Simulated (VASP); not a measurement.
# TlBi2 (P6/mmm) in VASP: single point with PBEsol

Aim: the single point of TlBi2 with PBEsol.

All numbers are computed with VASP 6.6.1; they aren't measurements. Logs are shortened: lines on timing, memory, paths and dates and some standing lists are left out, and cuts for length are marked.

**1. The cell of the first run**

The structure is hexagonal, space group P6/mmm (No. 191). The conventional cell has a = 5.709 Å, b = 5.709 Å, c = 3.394 Å, α = 90.00°, β = 90.00°, γ = 120.00°. Within 4.5 Å of Tl (site symmetry 6/mmm) lie 2 Tl at 3.39 Å and 12 Bi at 3.71 Å. Bi (site symmetry -6m2) has 5 Bi at 3.30 to 3.39 Å and 6 Tl at 3.71 Å within 4.3 Å.

**2. Single point, PBEsol**

INCAR reads:

```
PREC     = Accurate       # precision mode
ENCUT    = 500            # plane-wave cutoff, eV
EDIFF    = 1E-6           # SCF threshold, eV
ISMEAR   = 1              # smearing method
SIGMA    = 0.15           # smearing width, eV
LREAL    = False          # projectors in reciprocal space
LASPH    = True           # aspherical terms in the spheres
NELM     = 120            # most SCF steps
ALGO     = Normal         # electronic algorithm
ISIF     = 2              # what is computed and relaxed
LWAVE    = False          # write WAVECAR
LCHARG   = True           # write CHGCAR
GGA      = PS             # functional
LELF     = True           # ELF
LVHAR    = True         
NBANDS   = 28             # bands
GGA_COMPAT= False
```

KPOINTS reads:

```
Automatic mesh
0
Gamma
  3 3 4
  0 0 0.5
```

POSCAR reads:

```
TlBi2
1.0
    5.7086650000      0.0000000000      0.0000000000
   -2.8543320000      4.9438480000      0.0000000000
    0.0000000000      0.0000000000      3.3937560000
Tl Bi
1 2
Direct
    0.0000000000      0.0000000000      0.0000000000
    0.6666666667      0.3333333333      0.5000000000
    0.3333333333      0.6666666667      0.5000000000
```

Potentials or basis: VASP PAW PBE potentials, release 64 (Tl_d, Bi_d).

Launch:

```
cat potpaw_PBE.64/Tl_d/POTCAR potpaw_PBE.64/Bi_d/POTCAR > POTCAR
mpirun -np 1 vasp_std > vasp.out
```

OUTCAR:

```text
PREC = Accurate
   ENCUT = 500
   EDIFF = 1E-6
   ISMEAR = 1
   LREAL = False
   LASPH = True
   NELM = 120
   ISIF = 2
   GGA = PS

 ion  position               nearest neighbor table
   1  0.000  0.000  0.000-   3 3.71   3 3.71   2 3.71   2 3.71   2 3.71   3 3.71   2 3.71   3 3.71
                             2 3.71   2 3.71   3 3.71   3 3.71
   2  0.667  0.333  0.500-   3 3.30   3 3.30   3 3.30   1 3.71   1 3.71   1 3.71   1 3.71   1 3.71
                             1 3.71
   3  0.333  0.667  0.500-   2 3.30   2 3.30   2 3.30   1 3.71   1 3.71   1 3.71   1 3.71   1 3.71
                             1 3.71

  LATTYP: Found a hexagonal cell.
 ALAT       =     5.7086650000
 C/A-ratio  =     0.5944920572

  Lattice vectors:

 A1 = (   5.7086650000,   0.0000000000,   0.0000000000)
 A2 = (  -2.8543320000,   4.9438480000,   0.0000000000)
 A3 = (   0.0000000000,   0.0000000000,   3.3937560000)

Analysis of symmetry for initial positions (statically):
=====================================================================
 Subroutine PRICEL returns:
 Original cell was already a primitive cell.

 Routine SETGRP: Setting up the symmetry group for a
 hexagonal supercell.

 Subroutine GETGRP returns: Found 24 space group operations
 (whereof 24 operations were pure point group operations)
 out of a pool of 24 trial point group operations.

The static configuration has the point symmetry D_6h.

Analysis of symmetry for dynamics (positions and initial velocities):
=====================================================================
 Subroutine PRICEL returns:
 Original cell was already a primitive cell.

 Routine SETGRP: Setting up the symmetry group for a
 hexagonal supercell.

 Subroutine GETGRP returns: Found 24 space group operations
 (whereof 24 operations were pure point group operations)
 out of a pool of 24 trial point group operations.

The dynamic configuration has the point symmetry D_6h.

 Subroutine INISYM returns: Found 24 space group operations
 (whereof 24 operations are pure point group operations),
 and found     1 'primitive' translations

----------------------------------------------------------------------------------------

                                     Primitive cell

  volume of cell :      95.7812

  direct lattice vectors                    reciprocal lattice vectors
     5.708665000  0.000000000  0.000000000     0.175172304  0.101135778  0.000000000
    -2.854332000  4.943848000  0.000000000     0.000000000  0.202271591  0.000000000
     0.000000000  0.000000000  3.393756000     0.000000000  0.000000000  0.294658779

  length of vectors
     5.708665000  5.708663960  3.393756000     0.202271554  0.202271591  0.294658779

  position of ions in fractional coordinates (direct lattice)
     0.000000000  0.000000000  0.000000000
     0.666666667  0.333333333  0.500000000
     0.333333333  0.666666667  0.500000000

  ion indices of the primitive-cell ions
   primitive index   ion index
                 1           1
                 2           2
                 3           3

----------------------------------------------------------------------------------------

 KPOINTS: Automatic mesh

Automatic generation of k-mesh.
 Grid dimensions read from file:
 generate k-points for:    3    3    4

 Generating k-lattice:

  Cartesian coordinates                     Fractional coordinates (reciprocal lattice)
     0.058390768  0.033711926  0.000000000     0.333333333 -0.000000000  0.000000000
     0.000000000  0.067423864  0.000000000     0.000000000  0.333333333  0.000000000
     0.000000000  0.000000000  0.073664695     0.000000000  0.000000000  0.250000000

  Length of vectors
     0.067423851  0.067423864  0.073664695

  Shift w.r.t. Gamma in fractional coordinates (k-lattice)
     0.000000000  0.000000000  0.500000000

 Subroutine IBZKPT returns following result:
 ===========================================

 Found      6 irreducible k-points:

 Following reciprocal coordinates:
            Coordinates               Weight
  0.000000  0.000000  0.125000      2.000000
  0.333333  0.000000  0.125000     12.000000
  0.333333  0.333333  0.125000      4.000000
  0.000000  0.000000  0.375000      2.000000
  0.333333  0.000000  0.375000     12.000000
  0.333333  0.333333  0.375000      4.000000
   k-points           NKPTS =      6   k-points in BZ     NKDIM =      6   number of bands    NBANDS=     28
   number of dos      NEDOS =    301   number of ions     NIONS =      3
   total plane-waves  NPLWV =  49392
   dimension x,y,z NGX =    42 NGY =   42 NGZ =   28
   dimension x,y,z NGXF=    84 NGYF=   84 NGZF=   56
   ions per type =               1   2
   NGX,Y,Z   is equivalent  to a cutoff of  12.23, 12.23, 13.72 a.u.
   NGXF,Y,Z  is equivalent  to a cutoff of  24.46, 24.46, 27.43 a.u.
 SYSTEM =  unknown system
   PREC   = accura    normal or accurate (medium, high low for compatibility)
   ISTART =      0    job   : 0-new  1-cont  2-samecut
   ICHARG =      2    charge: 1-file 2-atom 10-const
   ISPIN  =      1    spin polarized calculation?
   LNONCOLLINEAR =      F non collinear calculations
   LSORBIT =      F    spin-orbit coupling
   LASPH  =      T    aspherical Exc in radial PAW
   ENCUT  =  500.0 eV  36.75 Ry    6.06 a.u.  10.41 10.41  6.19*2*pi/ulx,y,z
   NELM   =    120;   NELMIN=  2; NELMDL= -5     # of ELM steps
   EDIFF  = 0.1E-05   stopping-criterion for ELM
   LREAL  =      F    real-space projection
   EDIFFG = 0.1E-04   stopping-criterion for IOM
   NSW    =      0    number of steps for IOM
   IBRION =     -1    ionic relax: 0-MD 1-quasi-New 2-CG
   NFREE  =      0    steps in history (QN), initial steepest desc. (CG)
   ISIF   =      2    stress and relaxation
   ISYM   =      2    0-nonsym 1-usesym 2-fastsym
   POTIM  = 0.5000    time-step for ionic-motion
   TEBEG  =    0.0;   TEEND  =   0.0 temperature during run
   PSTRESS=    0.0 pullay stress
   NELECT =      43.0000    total number of electrons
   NUPDOWN=      -1.0000    fix difference up-down
   EMIN   =  10.00;   EMAX   =-10.00  energy-range for DOS
   EFERMI =   0.00;   METHOD = LEGACY
   ISMEAR =     1;   SIGMA  =   0.15  broadening in eV -4-tet -1-fermi 0-gaus
   EFERMI_NEDOS =   21; number of points for ismear=-14 and -15
   IALGO  =     38    algorithm
   IMIX   =      4    mixing-type and parameters
     AMIX     =   0.40;   BMIX     =  1.00
     AMIX_MAG =   1.60;   BMIX_MAG =  1.00
  volume/ion in A,a.u.               =      31.93       215.45
  Fermi-wavevector in a.u.,A,eV,Ry     =   1.253538  2.368844 21.379622  1.571358
  Thomas-Fermi vector in A             =   2.387386
   LORBIT       =      0    0 simple, 1 ext, 2 COOP (PROOUT), +10 PAW based schemes
   GGA     = PS    functional components
   LHFCALC =     F    Hartree Fock is set to
   AEXX    =    0.0000 exact exchange contribution
   IVDW    =     0    specifies the selected vdW correction
   LEPSILON=     F    determine dielectric tensor
   LRPA    =     F    only Hartree local field effects (RPA)
 non-spin polarized calculation
 Methfessel and Paxton  Order N= 1 SIGMA  =   0.15
  energy-cutoff  :      500.00
  volume of cell :       95.78
 maximum number of plane-waves:      2448
 NGX is ok and might be reduce to    42
   NGX = 21   NGY = 21   NGZ = 13

 number of electron      42.9999997 magnetization

 Free energy of the ion-electron system (eV)
  ---------------------------------------------------
  ext. energy  EPLUGINS =         0.00000000
  ---------------------------------------------------
  free energy    TOTEN  =       -11.30872448 eV

  energy without entropy =      -11.30831014  energy(sigma->0) =      -11.30858637

 E-fermi :   7.2412     XC(G=0): -10.1315

 val. band max:        7.0127911917   @ k =   0.0000   0.0000   0.3750
 cond. band min:       7.3048332947   @ k =   0.3333   0.0000   0.3750
 fundamental gap:      0.2920421031
 Fermi energy:         7.2412344614

 k-point     1 :       0.0000    0.0000    0.1250
  band No.  band energies     occupation
      1     -16.1599      2.00000
      2     -16.0596      2.00000
      3     -16.0588      2.00000
      4     -16.0588      2.00000
      5     -16.0324      2.00000
      6     -16.0324      2.00000
[... 20 lines left out ...]
     27      13.4223      0.00000
     28      15.4049      0.00000

 k-point     2 :       0.3333    0.0000    0.1250
  band No.  band energies     occupation
      1     -16.1506      2.00000
      2     -16.1168      2.00000
      3     -16.0918      2.00000
      4     -16.0355      2.00000
      5     -16.0329      2.00000
      6     -16.0236      2.00000
[... 20 lines left out ...]
     27      12.4722      0.00000
     28      14.5091      0.00000

 k-point     3 :       0.3333    0.3333    0.1250
  band No.  band energies     occupation
      1     -16.1342      2.00000
      2     -16.1342      2.00000
      3     -16.1210      2.00000
      4     -16.0384      2.00000
      5     -16.0067      2.00000
      6     -16.0067      2.00000
[... 20 lines left out ...]
     27      11.4977      0.00000
     28      14.4763      0.00000

 k-point     4 :       0.0000    0.0000    0.3750
  band No.  band energies     occupation
      1     -16.0803      2.00000
      2     -16.0803      2.00000
      3     -16.0539      2.00000
      4     -16.0539      2.00000
      5     -16.0280      2.00000
      6     -16.0206      2.00000
[... 20 lines left out ...]
     27      10.2975      0.00000
     28      11.6012      0.00000

 k-point     5 :       0.3333    0.0000    0.3750
  band No.  band energies     occupation
      1     -16.0869      2.00000
      2     -16.0834      2.00000
      3     -16.0823      2.00000
      4     -16.0703      2.00000
      5     -16.0331      2.00000
      6     -16.0307      2.00000
[... 20 lines left out ...]
     27      10.7441      0.00000
     28      13.0096      0.00000

 k-point     6 :       0.3333    0.3333    0.3750
  band No.  band energies     occupation
      1     -16.1149      2.00000
      2     -16.0878      2.00000
      3     -16.0547      2.00000
      4     -16.0547      2.00000
      5     -16.0505      2.00000
      6     -16.0505      2.00000
[... 20 lines left out ...]
     27      11.0881      0.00000
     28      12.5509      0.00000

------------------------ aborting loop because EDIFF is reached ----------------------------------------

  FORCE on cell =-STRESS in cart. coord.  units (eV):
  Direction    XX          YY          ZZ          XY          YZ          ZX
  --------------------------------------------------------------------------------------
  -------------------------------------------------------------------------------------
  Total        0.2688673      0.2688672     -3.0814340      0.0000000      0.0000000      0.0000000
  in kB        4.4974698      4.4974681    -51.5445995      0.0000005      0.0000000      0.0000000
  external PRESSURE =     -14.1832206 kB  Pullay stress =       0.0000000 kB

 VOLUME and BASIS-vectors are now :
 -----------------------------------------------------------------------------
  energy-cutoff  :      500.00
  volume of cell :       95.78
      direct lattice vectors                 reciprocal lattice vectors
     5.708665000  0.000000000  0.000000000     0.175172304  0.101135778  0.000000000
    -2.854332000  4.943848000  0.000000000     0.000000000  0.202271591  0.000000000
     0.000000000  0.000000000  3.393756000     0.000000000  0.000000000  0.294658779

 POSITION                                       TOTAL-FORCE (eV/Angst)
 -----------------------------------------------------------------------------------
      0.00000      0.00000      0.00000         0.000000      0.000000      0.000000
      2.85433      1.64795      1.69688         0.000000      0.000000      0.000000
      0.00000      3.29590      1.69688        -0.000000     -0.000000      0.000000
 -----------------------------------------------------------------------------------
    total drift:                                0.000000      0.000000     -0.000000

  FREE ENERGIE OF THE ION-ELECTRON SYSTEM (eV)
  ---------------------------------------------------
  free  energy   TOTEN  =       -11.3087244798 eV

  energy  without entropy=      -11.3083101431  energy(sigma->0) =      -11.30858637
```

It took 24 s on 1 thread of Intel Xeon 8481C, shared host; peak memory 0.21 GiB.

Results:

```
Free energy            : -11.3087 eV
Pressure               : -1.4 GPa
Band gap on the k mesh : zero (an odd number of electrons rules out a gap without spin polarisation)
```

Caveat: the k points lie up to 0.46 Å⁻¹ apart, too coarse for converged energies and pressures of a metal; the PAW data sets were made with another functional, which shifts forces and pressure a little; spin-orbit coupling is left out, which moves the levels of the heavy elements.

The gap in the log of VASP goes by the Fermi energy; the results here count the filled bands.